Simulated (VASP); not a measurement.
# Nb4P4O21 (a cell with a defect) in VASP: relaxation of the atoms with PBEsol

Aim: the relaxation of the atoms of Nb4P4O21 (a cell with a defect) with PBEsol.

Program: VASP 6.6.1. These are calculated values, not measurements. Logs are shortened: lines on timing, memory, paths and dates and some standing lists are left out, and cuts for length are marked.

## (1) The cell of the first run

The cell holds a defect, 29 atoms: a = 7.627 Å, b = 7.627 Å, c = 9.119 Å, α = 53.29°, β = 53.29°, γ = 73.43°.

## (2) Relaxation of the atoms, PBEsol

INCAR reads:

```
ALGO = Normal
EDIFF = 1E-7
EDIFFG = -0.02
ENCUT = 520
GGA = PS
IBRION = 2
ISIF = 2
ISMEAR = -1
LASPH = T
LCHARG = F
LREAL = Auto
LWAVE = F
NELM = 60
NSW = 90
PREC = Accurate
SIGMA = 0.01
```

KPOINTS reads:

```
k-points
0
Gamma
  1 1 1
```

POSCAR reads:

```
Nb4P4O21
1.0
    0.0000000000      6.4483441300      4.0730385000
    6.4483441300      0.0000000000      4.0730385000
    6.4483441300      6.4483441300      0.0000000000
Nb P O
4 4 21
Direct
    0.3607070300      0.8607070300      0.6392929700
    0.8607070300      0.3607070300      0.1392929700
    0.1392929700      0.6392929700      0.3607070300
    0.6392929700      0.1392929700      0.8607070300
    0.2500000000      0.2500000000      0.7500000000
    0.7500000000      0.7500000000      0.2500000000
    0.2500000000      0.2500000000      0.2500000000
    0.7500000000      0.7500000000      0.7500000000
    0.2606105200      0.4556941800      0.5443058200
    0.7606105200      0.9556941800      0.0443058200
    0.4556941800      0.2606105200      0.7393894800
    0.9556941800      0.7606105200      0.2393894800
    0.3564493600      0.8564493600      0.1435506400
    0.8564493600      0.3564493600      0.6435506400
    0.1435506400      0.6435506400      0.8564493600
    0.6435506400      0.1435506400      0.3564493600
    0.2606105200      0.4556941800      0.2393894800
    0.7606105200      0.9556941800      0.7393894800
    0.4556941800      0.2606105200      0.0443058200
    0.9556941800      0.7606105200      0.5443058200
    0.0443058200      0.2393894800      0.9556941800
    0.5443058200      0.7393894800      0.4556941800
    0.0443058200      0.2393894800      0.2606105200
    0.5443058200      0.7393894800      0.7606105200
    0.2393894800      0.0443058200      0.4556941800
    0.7393894800      0.5443058200      0.9556941800
    0.2393894800      0.0443058200      0.7606105200
    0.7393894800      0.5443058200      0.2606105200
    0.4420270000      0.5065240000      0.7757240000
```

Potentials or basis: VASP PAW PBE potentials, release 64 (Nb_sv, P, O).

The run is started by

```console
cat potpaw_PBE.64/Nb_sv/POTCAR potpaw_PBE.64/P/POTCAR potpaw_PBE.64/O/POTCAR > POTCAR
mpirun -np 1 vasp_gam > vasp.out
```

OUTCAR:

```text
EDIFF = 1E-7
   EDIFFG = -0.02
   ENCUT = 520
   GGA = PS
   IBRION = 2
   ISIF = 2
   ISMEAR = -1
   LASPH = T
   LREAL = Auto
   NELM = 60
   NSW = 90
   PREC = Accurate

 ion  position               nearest neighbor table
   1  0.361  0.861  0.639-  15 1.77  22 1.98  24 1.98  25 1.98  27 1.98  29 2.28  16 2.30
   2  0.861  0.361  0.139-  16 1.77  21 1.98  23 1.98  26 1.98  28 1.98  15 2.30
   3  0.139  0.639  0.361-  13 1.77  12 1.98   9 1.98  17 1.98  20 1.98  14 2.30
   4  0.639  0.139  0.861-  14 1.77  11 1.98  10 1.98  18 1.98  19 1.98  13 2.30
   5  0.250  0.250  0.750-   9 1.54  11 1.54  21 1.54  27 1.54
   6  0.750  0.750  0.250-  10 1.54  12 1.54  22 1.54  28 1.54
   7  0.250  0.250  0.250-  17 1.54  19 1.54  23 1.54  25 1.54
   8  0.750  0.750  0.750-  18 1.54  20 1.54  24 1.54  26 1.54
   9  0.261  0.456  0.544-   5 1.54   3 1.98
  10  0.761  0.956  0.044-   6 1.54   4 1.98
  11  0.456  0.261  0.739-   5 1.54   4 1.98
  12  0.956  0.761  0.239-   6 1.54   3 1.98
  13  0.356  0.856  0.144-   3 1.77   4 2.30
  14  0.856  0.356  0.644-   4 1.77   3 2.30
[... 12 lines left out ...]
  27  0.239  0.044  0.761-   5 1.54   1 1.98
  28  0.739  0.544  0.261-   6 1.54   2 1.98
  29  0.442  0.507  0.776-   1 2.28

  LATTYP: Found a body centered tetragonal cell.
 ALAT       =     9.1193357235
 C/A-ratio  =     0.8932752612

  Lattice vectors:

 A1 = (   0.0000000000,  -6.4483441300,  -4.0730385000)
 A2 = (   0.0000000000,   6.4483441300,  -4.0730385000)
 A3 = (   6.4483441300,   0.0000000000,   4.0730385000)

Analysis of symmetry for initial positions (statically):
=====================================================================
 Subroutine PRICEL returns:
 Original cell was already a primitive cell.

 Routine SETGRP: Setting up the symmetry group for a
 body centered tetragonal supercell.

 Subroutine GETGRP returns: Found  2 space group operations
 (whereof  1 operations were pure point group operations)
 out of a pool of 16 trial point group operations.

The static configuration has the point symmetry C_1 .
 The point group associated with its full space group is C_1h.

Analysis of symmetry for dynamics (positions and initial velocities):
=====================================================================
 Subroutine PRICEL returns:
 Original cell was already a primitive cell.

 Routine SETGRP: Setting up the symmetry group for a
 body centered tetragonal supercell.

 Subroutine GETGRP returns: Found  2 space group operations
 (whereof  1 operations were pure point group operations)
 out of a pool of 16 trial point group operations.

The dynamic configuration has the point symmetry C_1 .
 The point group associated with its full space group is C_1h.

 Subroutine INISYM returns: Found  2 space group operations
 (whereof  1 operations are pure point group operations),
 and found     1 'primitive' translations

----------------------------------------------------------------------------------------

                                     Primitive cell

  volume of cell :     338.7232

  direct lattice vectors                    reciprocal lattice vectors
     0.000000000  6.448344130  4.073038500    -0.077539286  0.077539286  0.122758476
     6.448344130  0.000000000  4.073038500     0.077539286 -0.077539286  0.122758476
     6.448344130  6.448344130  0.000000000     0.077539286  0.077539286 -0.122758476

  length of vectors
     7.626977425  7.626977425  9.119335723     0.164603540  0.164603540  0.164603540

  position of ions in fractional coordinates (direct lattice)
     0.360707030  0.860707030  0.639292970
     0.860707030  0.360707030  0.139292970
     0.139292970  0.639292970  0.360707030
     0.639292970  0.139292970  0.860707030
     0.250000000  0.250000000  0.750000000
     0.750000000  0.750000000  0.250000000
[... 21 lines left out ...]
     0.739389480  0.544305820  0.260610520
     0.442027000  0.506524000  0.775724000

  ion indices of the primitive-cell ions
   primitive index   ion index
                 1           1
                 2           2
                 3           3
                 4           4
                 5           5
                 6           6
[... 21 lines left out ...]
                28          28
                29          29

----------------------------------------------------------------------------------------

 KPOINTS: k-points

Automatic generation of k-mesh.
 Grid dimensions read from file:
 generate k-points for:    1    1    1

 Generating k-lattice:

  Cartesian coordinates                     Fractional coordinates (reciprocal lattice)
    -0.077539286  0.077539286  0.122758476     1.000000000 -0.000000000  0.000000000
     0.077539286 -0.077539286  0.122758476    -0.000000000  1.000000000  0.000000000
     0.077539286  0.077539286 -0.122758476     0.000000000  0.000000000  1.000000000

  Length of vectors
     0.164603540  0.164603540  0.164603540

  Shift w.r.t. Gamma in fractional coordinates (k-lattice)
     0.000000000  0.000000000  0.000000000

 Subroutine IBZKPT returns following result:
 ===========================================

 Found      1 irreducible k-points:

 Following reciprocal coordinates:
            Coordinates               Weight
  0.000000  0.000000  0.000000      1.000000
   k-points           NKPTS =      1   k-points in BZ     NKDIM =      1   number of bands    NBANDS=    118
   number of dos      NEDOS =    301   number of ions     NIONS =     29
   total plane-waves  NPLWV = 252000
   dimension x,y,z NGX =    60 NGY =   60 NGZ =   70
   dimension x,y,z NGXF=   120 NGYF=  120 NGZF=  140
   ions per type =               4   4  21
   NGX,Y,Z   is equivalent  to a cutoff of  13.08, 13.08, 12.76 a.u.
   NGXF,Y,Z  is equivalent  to a cutoff of  26.16, 26.16, 25.52 a.u.
 SYSTEM =  unknown system
   PREC   = accura    normal or accurate (medium, high low for compatibility)
   ISTART =      0    job   : 0-new  1-cont  2-samecut
   ICHARG =      2    charge: 1-file 2-atom 10-const
   ISPIN  =      1    spin polarized calculation?
   LNONCOLLINEAR =      F non collinear calculations
   LSORBIT =      F    spin-orbit coupling
   LASPH  =      T    aspherical Exc in radial PAW
   ENCUT  =  520.0 eV  38.22 Ry    6.18 a.u.  14.18 14.18 16.96*2*pi/ulx,y,z
   NELM   =     60;   NELMIN=  2; NELMDL= -5     # of ELM steps
   EDIFF  = 0.1E-06   stopping-criterion for ELM
   LREAL  =      T    real-space projection
   EDIFFG = -.2E-01   stopping-criterion for IOM
   NSW    =     90    number of steps for IOM
   IBRION =      2    ionic relax: 0-MD 1-quasi-New 2-CG
   NFREE  =      1    steps in history (QN), initial steepest desc. (CG)
   ISIF   =      2    stress and relaxation
   ISYM   =      2    0-nonsym 1-usesym 2-fastsym
   POTIM  = 0.5000    time-step for ionic-motion
   TEBEG  =    0.0;   TEEND  =   0.0 temperature during run
   PSTRESS=    0.0 pullay stress
   NELECT =     198.0000    total number of electrons
   NUPDOWN=      -1.0000    fix difference up-down
   EMIN   =  10.00;   EMAX   =-10.00  energy-range for DOS
   EFERMI =   0.00;   METHOD = LEGACY
   ISMEAR =    -1;   SIGMA  =   0.01  broadening in eV -4-tet -1-fermi 0-gaus
   EFERMI_NEDOS =   21; number of points for ismear=-14 and -15
   IALGO  =     38    algorithm
   IMIX   =      4    mixing-type and parameters
     AMIX     =   0.40;   BMIX     =  1.00
     AMIX_MAG =   1.60;   BMIX_MAG =  1.00
  volume/ion in A,a.u.               =      11.68        78.82
  Fermi-wavevector in a.u.,A,eV,Ry     =   1.368826  2.586706 25.493028  1.873685
  Thomas-Fermi vector in A             =   2.494756
   LORBIT       =      0    0 simple, 1 ext, 2 COOP (PROOUT), +10 PAW based schemes
   GGA     = PS    functional components
   LHFCALC =     F    Hartree Fock is set to
   AEXX    =    0.0000 exact exchange contribution
   IVDW    =     0    specifies the selected vdW correction
   LEPSILON=     F    determine dielectric tensor
   LRPA    =     F    only Hartree local field effects (RPA)
 conjugate gradient relaxation of ions
 non-spin polarized calculation
  energy-cutoff  :      520.00
  volume of cell :      338.72
 maximum number of plane-waves:      4550
 NGX is ok and might be reduce to    60
   NGX = 29   NGY = 29   NGZ = 33

--------------------------------------- Ionic step        1  -------------------------------------------

 number of electron     197.9999989 magnetization

 Free energy of the ion-electron system (eV)
  ---------------------------------------------------
  ext. energy  EPLUGINS =         0.00000000
  ---------------------------------------------------
  free energy    TOTEN  =      -240.80850206 eV

  energy without entropy =     -240.78565782  energy(sigma->0) =     -240.79707994

------------------------ aborting loop because EDIFF is reached ----------------------------------------

  FORCE on cell =-STRESS in cart. coord.  units (eV):
  Direction    XX          YY          ZZ          XY          YZ          ZX
  --------------------------------------------------------------------------------------
  -------------------------------------------------------------------------------------
  Total        7.7511487      7.7511487      3.2296509      1.3870005      1.8442220     -1.8442209
  in kB       36.6633146     36.6633146     15.2764076      6.5605804      8.7232610     -8.7232555
  external PRESSURE =      29.5343456 kB  Pullay stress =       0.0000000 kB
[... 170 lines left out ...]
  FREE ENERGIE OF THE ION-ELECTRON SYSTEM (eV)
  ---------------------------------------------------
  free  energy   TOTEN  =      -241.4620473617 eV

  energy  without entropy=     -241.4462915313  energy(sigma->0) =     -241.45416945

[... ionic steps 4 to 62 ...]

--------------------------------------- Ionic step       63  -------------------------------------------

 number of electron     198.0000013 magnetization

------------------------ aborting loop because EDIFF is reached ----------------------------------------

  FORCE on cell =-STRESS in cart. coord.  units (eV):
  Direction    XX          YY          ZZ          XY          YZ          ZX
  --------------------------------------------------------------------------------------
  -------------------------------------------------------------------------------------
  Total        5.0436499      5.0436499      3.9147493      3.3988400     -0.3091697      0.3091681
  in kB       23.8567121     23.8567121     18.5169568     16.0766807     -1.4623881      1.4623801
  external PRESSURE =      22.0767936 kB  Pullay stress =       0.0000000 kB
[... 111 lines left out ...]
  energy  without entropy=     -244.2347097783  energy(sigma->0) =     -244.23470978

--------------------------------------- Ionic step       65  -------------------------------------------

 number of electron     198.0000012 magnetization

 Free energy of the ion-electron system (eV)
  ---------------------------------------------------
  ext. energy  EPLUGINS =         0.00000000
  ---------------------------------------------------
  free energy    TOTEN  =      -244.23479911 eV

  energy without entropy =     -244.23479911  energy(sigma->0) =     -244.23479911

 E-fermi :   3.2387     XC(G=0): -10.5704

 val. band max:        2.9115735094   @ k =   0.0000   0.0000   0.0000
 cond. band min:       5.4763356012   @ k =   0.0000   0.0000   0.0000
 fundamental gap:      2.5647620918
 Fermi energy:         3.2387470712

 k-point     1 :       0.0000    0.0000    0.0000
  band No.  band energies     occupation
      1     -51.7644      2.00000
      2     -51.7397      2.00000
      3     -51.6629      2.00000
      4     -51.4224      2.00000
      5     -28.1161      2.00000
      6     -28.0187      2.00000
[... 103 lines left out ...]
    110       7.9890      0.00000
    111       8.1128      0.00000
 [bands above 111 left out]

------------------------ aborting loop because EDIFF is reached ----------------------------------------

  FORCE on cell =-STRESS in cart. coord.  units (eV):
  Direction    XX          YY          ZZ          XY          YZ          ZX
  --------------------------------------------------------------------------------------
  -------------------------------------------------------------------------------------
  Total        5.0764743      5.0764743      3.9685644      3.3865079     -0.3186323      0.3186306
  in kB       24.0119731     24.0119731     18.7715047     16.0183488     -1.5071464      1.5071384
  external PRESSURE =      22.2651503 kB  Pullay stress =       0.0000000 kB
[... 44 lines left out ...]
  FREE ENERGIE OF THE ION-ELECTRON SYSTEM (eV)
  ---------------------------------------------------
  free  energy   TOTEN  =      -244.2347991140 eV

  energy  without entropy=     -244.2347991140  energy(sigma->0) =     -244.23479911

 reached required accuracy - stopping structural energy minimisation
```

It took 53 min on 1 thread of AMD EPYC 9R45 (Zen 5), shared host; peak memory 0.54 GiB.

What came out:

- Free energy: -244.2348 eV
- Energy gained by relaxing: 118.1 meV/atom
- Ionic steps: 65
- Pressure after relaxing: 2.2 GPa
- Largest force after relaxing: 0.018 eV/Å

Forces on the atoms (eV/Å):
```
Nb  -0.007  0.007  0.001
Nb  -0.001  0.001 -0.009
Nb  -0.005  0.005  0.005
Nb  -0.002  0.002  0.005
P    0.007 -0.002 -0.001
P   -0.004  0.009  0.008
P    0.002 -0.007 -0.001
P   -0.009  0.004  0.008
O    0.003  0.004  0.006
O   -0.001  0.002  0.005
O    0.004 -0.009  0.005
O    0.018 -0.001  0.004
O   -0.001  0.001 -0.003
O    0.003 -0.003 -0.001
O   -0.010  0.010 -0.007
O    0.001 -0.001 -0.010
O   -0.004 -0.003  0.006
O   -0.002  0.001  0.005
O    0.009 -0.004  0.005
O    0.001 -0.018  0.004
O    0.000  0.000 -0.009
O   -0.001  0.002  0.004
O    0.000  0.000 -0.009
O   -0.002  0.001  0.004
O    0.002  0.000 -0.007
O   -0.003  0.005 -0.005
O    0.000 -0.002 -0.007
O   -0.005  0.003 -0.005
O    0.007 -0.007  0.002
```

The path:
| step | energy change (eV) | largest force (eV/Å) | pressure (GPa) |
| --- | --- | --- | --- |
| 1 | 0.0000 | 2.9494 | 2.95 |
| 3 | -0.6535 | 2.7049 | 4.67 |
| 5 | -1.2954 | 1.4570 | 3.12 |
| 7 | -1.5152 | 0.9546 | 0.87 |
| 9 | -1.6626 | 0.6775 | 0.23 |
| 11 | -1.7066 | 0.3851 | 0.34 |
| 13 | -1.7643 | 0.5962 | -0.45 |
| 15 | -1.8127 | 0.9171 | -1.41 |
| 17 | -1.8778 | 1.1521 | -1.69 |
| 19 | -1.9713 | 1.3873 | -1.94 |
| 21 | -2.1167 | 1.4272 | -1.56 |
| 23 | -2.0808 | 3.3971 | -0.29 |
| 25 | -2.4108 | 1.4050 | -0.95 |
| 27 | -2.7877 | 0.8839 | 0.11 |
| 29 | -3.0223 | 1.1122 | 1.59 |
| 31 | -3.1522 | 0.5989 | 2.37 |
| 33 | -3.2606 | 0.7750 | 2.91 |
| 35 | -3.3132 | 0.5422 | 3.07 |
| 37 | -3.3518 | 0.5653 | 3.03 |
| 39 | -3.3819 | 0.3475 | 2.75 |
| 41 | -3.3986 | 0.2395 | 2.43 |
| 43 | -3.4091 | 0.1961 | 2.16 |
| 45 | -3.4145 | 0.1365 | 2.14 |
| 47 | -3.4189 | 0.1266 | 2.07 |
| 49 | -3.4212 | 0.0976 | 2.03 |
| 51 | -3.4228 | 0.0800 | 2.06 |
| 53 | -3.4239 | 0.0860 | 2.12 |
| 55 | -3.4249 | 0.0549 | 2.12 |
| 57 | -3.4254 | 0.0438 | 2.15 |
| 59 | -3.4257 | 0.0360 | 2.20 |
| 61 | -3.4260 | 0.0328 | 2.20 |
| 63 | -3.4262 | 0.0253 | 2.21 |
| 65 | -3.4263 | 0.0185 | 2.23 |

Final structure:
```yaml
crystal:
  lattice:
    - [0.00000, 6.44834, 4.07304]
    - [6.44834, 0.00000, 4.07304]
    - [6.44834, 6.44834, 0.00000]
  atoms:
    - { symbol: Nb, position: [0.34709, 0.84976, 0.65157] }
    - { symbol: Nb, position: [0.85666, 0.34144, 0.15095] }
    - { symbol: Nb, position: [0.13507, 0.63961, 0.36266] }
    - { symbol: Nb, position: [0.64083, 0.14661, 0.85628] }
    - { symbol: P, position: [0.24788, 0.24463, 0.75181] }
    - { symbol: P, position: [0.75116, 0.74484, 0.24091] }
    - { symbol: P, position: [0.24788, 0.24463, 0.25568] }
    - { symbol: P, position: [0.75116, 0.74484, 0.76309] }
    - { symbol: O, position: [0.25033, 0.45024, 0.55138] }
    - { symbol: O, position: [0.76569, 0.95130, 0.03596] }
    - { symbol: O, position: [0.45460, 0.25340, 0.74119] }
    - { symbol: O, position: [0.94248, 0.75449, 0.24921] }
    - { symbol: O, position: [0.35722, 0.85025, 0.14627] }
    - { symbol: O, position: [0.86656, 0.35066, 0.64139] }
    - { symbol: O, position: [0.11837, 0.64652, 0.86756] }
    - { symbol: O, position: [0.63143, 0.13369, 0.36744] }
    - { symbol: O, position: [0.25033, 0.45024, 0.24805] }
    - { symbol: O, position: [0.76569, 0.95130, 0.74705] }
    - { symbol: O, position: [0.45460, 0.25340, 0.05081] }
    - { symbol: O, position: [0.94248, 0.75449, 0.55382] }
    - { symbol: O, position: [0.04581, 0.23260, 0.95987] }
    - { symbol: O, position: [0.52097, 0.73701, 0.43494] }
    - { symbol: O, position: [0.04581, 0.23260, 0.26172] }
    - { symbol: O, position: [0.52097, 0.73701, 0.80708] }
    - { symbol: O, position: [0.23591, 0.04079, 0.45942] }
    - { symbol: O, position: [0.74323, 0.53385, 0.96236] }
    - { symbol: O, position: [0.23591, 0.04079, 0.76388] }
    - { symbol: O, position: [0.74323, 0.53385, 0.26056] }
    - { symbol: O, position: [0.57266, 0.66165, 0.63284] }
```

Caveat: the k points lie up to 1.03 Å⁻¹ apart, too coarse for converged energies, forces and pressures; the PAW data sets were made with another functional, which shifts forces and pressure a little.
